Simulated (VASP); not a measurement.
# Core-hole spectrum of MgSe, part 2 of 2

Wanted: the near-edge structure of MgSe. The cell has space group Fm-3m. The start is a cell from a database of measured crystal structures.

VASP 6.6.1, plane waves and PAW; the level of theory is named at each step.

So far. Step 3 (K edge, Wyckoff site Mg a, full hole): The smoothed xx curve reaches a tenth of its top at about 1263 eV.

The database entry behind the starting cell differs from later determinations by our own check (0.1 to 0.3 % short, probably kX units), so it need not match the best structure at ambient conditions.

## (4) K edge, Wyckoff site Mg a, no hole

This step: supercell core-hole method, LDA, no hole; plane waves and PAW (Mg, Se, Mg) (VASP 6.6.1).

With CLZ = 0 the final states feel no hole, which shows what the hole does. NBANDS covers the range above the edge.

Contents of INCAR:

```
SYSTEM = MgSe
PREC = Accurate
ENCUT = 400
EDIFF = 1E-06
NELM = 100
ISMEAR = 0
SIGMA = 0.05
LREAL = .FALSE.
ALGO = Normal
GGA = CA
NBANDS = 112
LWAVE = .FALSE.
LCHARG = .FALSE.
KPAR = 8
ICORELEVEL = 2
CLNT = 1
CLN = 1
CLL = 0
CLZ = 0
CH_LSPEC = .TRUE.
CH_NEDOS = 1500
CH_SIGMA = 0.5
```

Contents of POSCAR:

```
MgSe
1.0
    0.0000000000     -5.4510000000      0.0000000000
   -5.4510000000      0.0000000000      0.0000000000
    0.0000000000      0.0000000000     -5.4510000000
Mg Se Mg
1 4 3
Direct
    0.5000000000      0.0000000000      0.5000000000
    0.0000000000      0.5000000000      0.0000000000
    0.5000000000      0.0000000000      0.0000000000
    0.0000000000      0.0000000000      0.5000000000
    0.5000000000      0.5000000000      0.5000000000
    0.0000000000      0.5000000000      0.5000000000
    0.5000000000      0.5000000000      0.0000000000
    0.0000000000      0.0000000000      0.0000000000
```

Contents of KPOINTS:

```
Automatic mesh
0
Gamma
4 4 4
0 0 0
```

Potentials, in the order of the species: Mg, Se and Mg (PBE family, release 64).

On the command line:

```bash
> mpirun -np 8 vasp_std
```

Log:

```text
[... set-up lines as in an earlier step ...]
 entering main loop
       N       E                     dE             d eps       ncg     rms          rms(c)
DAV:   1     0.104590148312E+03    0.10459E+03   -0.72179E+03  2248   0.190E+02
DAV:   2    -0.287760207349E+02   -0.13337E+03   -0.12234E+03  2768   0.588E+01
DAV:   3    -0.355003449483E+02   -0.67243E+01   -0.66126E+01  2672   0.127E+01
DAV:   4    -0.355349799506E+02   -0.34635E-01   -0.34626E-01  2616   0.875E-01
DAV:   5    -0.355352118642E+02   -0.23191E-03   -0.23191E-03  2576   0.741E-02    0.569E+00
DAV:   6    -0.343827695006E+02    0.11524E+01   -0.62068E-02  2504   0.103E+00    0.343E+00
DAV:   7    -0.341895450631E+02    0.19322E+00   -0.13634E-01  2584   0.726E-01    0.160E+00
DAV:   8    -0.341776808913E+02    0.11864E-01   -0.17749E-02  2480   0.213E-01    0.263E-01
DAV:   9    -0.341773848350E+02    0.29606E-03   -0.38121E-04  2496   0.500E-02    0.786E-02
DAV:  10    -0.341773086796E+02    0.76155E-04   -0.63767E-05  2504   0.136E-02    0.335E-02
DAV:  11    -0.341773090094E+02   -0.32980E-06   -0.95919E-06  2648   0.410E-03
   1 F= -.34177309E+02 E0= -.34177309E+02  d E =-.964745E-14
 Starting Core_Hole_Spec
 Ending Core_Hole_Spec
```

Run time: 23 s. Hardware: 8 MPI ranks of AMD EPYC 7R43, shared host; peak memory 1.7 GiB.

OUTCAR, selected parts (step 4):

```text
 Found     10 irreducible k-points:

   NELECT =      32.0000    total number of electrons

 the core state eigenenergies are
   1-  1s  -1252.0078  2s    -72.1515  2p    -38.9069
   2-  1s -12492.7270  2s  -1596.3261  2p  -1402.6611  3s   -203.1178  3p   -142.5933
       3d    -42.7975
   3-  1s -12492.7270  2s  -1596.3261  2p  -1402.6611  3s   -203.1178  3p   -142.5933
       3d    -42.7975
   4-  1s -12492.7270  2s  -1596.3261  2p  -1402.6611  3s   -203.1178  3p   -142.5933
       3d    -42.7975
   5-  1s -12492.7270  2s  -1596.3261  2p  -1402.6611  3s   -203.1178  3p   -142.5933
       3d    -42.7975
   6-  1s  -1252.0078  2s    -72.1515  2p    -38.9069
   7-  1s  -1252.0078  2s    -72.1515  2p    -38.9069
   8-  1s  -1252.0078  2s    -72.1515  2p    -38.9069

 E-fermi :   3.2449

 k-point     1 :       0.0000    0.0000    0.0000
  band No.  band energies     occupation
    ...
     12       1.1908      2.00000
     13       1.1908      2.00000
     14       2.9917      2.00000
     15       2.9917      2.00000
     16       2.9917      2.00000
     17       4.6547      0.00000
     18       4.6547      0.00000
     19       4.6547      0.00000
     20       5.4092      0.00000
     21       6.8692      0.00000
    ...

 k-point     2 :       0.2500    0.0000    0.0000
  band No.  band energies     occupation
    ...
     12       1.3910      2.00000
     13       1.3910      2.00000
     14       1.7706      2.00000
     15       2.6341      2.00000
     16       2.6341      2.00000
     17       5.2935      0.00000
     18       5.7900      0.00000
     19       5.7900      0.00000
     20       6.8171      0.00000
     21       7.1624      0.00000
    ...

  Total       -1.9727094     -1.9727094     -1.9727094     -0.0000000     -0.0000000      0.0000000
  in kB      -19.5139487    -19.5139487    -19.5139487     -0.0000000     -0.0000000      0.0000000
  external PRESSURE =     -19.5139487 kB  Pullay stress =       0.0000000 kB

  FREE ENERGIE OF THE ION-ELECTRON SYSTEM (eV)
  ---------------------------------------------------
  free  energy   TOTEN  =       -34.1773090094 eV

  energy  without entropy=      -34.1773090094  energy(sigma->0) =      -34.17730901

[... 10 parts as in an earlier step ...]

[... 4 further parts left out ...]
```

This step gave:

- free energy (TOTEN): -34.18 eV
- Fermi energy: 3.245 eV
- pressure: -1.951 GPa

The imaginary dielectric function times 10^5, xx has structure finer than the step of the table below, so its rows give means over 1 eV, whole bins alone (the curve runs from 1262 to 1306 eV). Peaks (eV: height): 1270.2: 3.21, 1274.2: 4.02, 1278.0: 2.31, 1282.1: 2.30, 1287.8: 2.92, 1290.6: 3.09, 1294.2: 2.38.

Smoothed further by a Gaussian, to a width of roughly 1 to 1.2 eV in all; heights scale with one over the cell volume; the energy axis is the program's own, and the fall at its high end is where NBANDS ends. Imaginary dielectric function times 10^5, xx against photon energy; means over each step:

```
photon energy (eV)  imaginary dielectric function times 10^5, xx
              1263                                        4.1e-5
              1264                                       0.00640
              1265                                         0.125
              1266                                         0.525
              1267                                          1.21
              1268                                          1.74
              1269                                          2.63
              1270                                          3.10
              1271                                          2.53
              1272                                          1.77
              1273                                          2.27
              1274                                          3.68
              1275                                          2.74
              1276                                          2.02
              1277                                          1.55
              1278                                          2.19
              1279                                          1.74
              1280                                          2.13
              1281                                          2.08
              1282                                          2.19
              1283                                          1.56
              1284                                          1.34
              1285                                          1.17
              1286                                          1.79
              1287                                          2.53
              1288                                          2.79
              1289                                          2.31
              1290                                          2.83
              1291                                          2.71
              1292                                          1.80
              1293                                          2.18
              1294                                          2.31
              1295                                          1.78
              1296                                         0.638
              1297                                         0.197
              1298                                         0.114
              1299                                        0.0176
              1300                                        2.2e-4
```

The smoothed xx curve reaches a tenth of its top at about 1266 eV.

## (5) Summary

This step: supercell core-hole method, LDA; plane waves and PAW (VASP 6.6.1).

No new run; the numbers come from the runs before.

Core-hole runs:

```
site       hole  cost (core minutes)
Mg a  full hole                 3.47
Mg a    no hole                 3.07
```

## (6) Summary of results

| Quantity | Value |
| --- | --- |
| K edge of Mg a, full hole | xx reaches a tenth of its top at 1262.5 eV on the program's axis; share within the next 5 eV of the next 20 eV: 32 % |
| K edge of Mg a, no hole | xx reaches a tenth of its top at 1265.7 eV on the program's axis; share within the next 5 eV of the next 20 eV: 24 % |

The Mg K edge, for light polarised along x, reaches a tenth of its top at 1262.5 eV on the program's axis. That mark passes over any weaker pre-edge, and only dipole transitions enter. In the charged run (full hole) weight just under or at the onset may be a state bound to the hole or the highest filled band counted as a final state; this wasn't checked, so onset and share of that run are in doubt. With the full hole the gap of the cell closes. Share of the first 20 eV of absorption, for light polarised along x, that lies within 5 eV of each run's own onset: 24 % with no hole and 32 % with full hole. One site of the element was run (Wyckoff letter a). With 8 atoms and a 4×4×4 mesh the peak shapes still carry the imprint of the mesh, and the holes are close enough to feel one another. The fall at the high end is where NBANDS ends. The other core electrons stay frozen, so neither the program's energy axis nor the change of TOTEN is an excitation energy; spectra are aligned at the onset when set beside measurement. Not tabulated here, as repeats of values shown or as unfit to read for their mesh, reference level or band range: gaps (K edge, supercell without a hole); pressures of a box with vacuum or a charge (K edge); core levels (K edge).

[Lines on the potential files, build, host, timing and source positions are cut from VASP's logs without a mark.]

[Logs are printed without paths, hosts, clocks, repeated set-up lines and the standing remarks that a program may print on its own settings, such as how far it seeks lower states.]

[Hosts, paths, dates, database ids (printed as entryN), source tags and the programs' standing remarks are cut or masked in the printed files.]
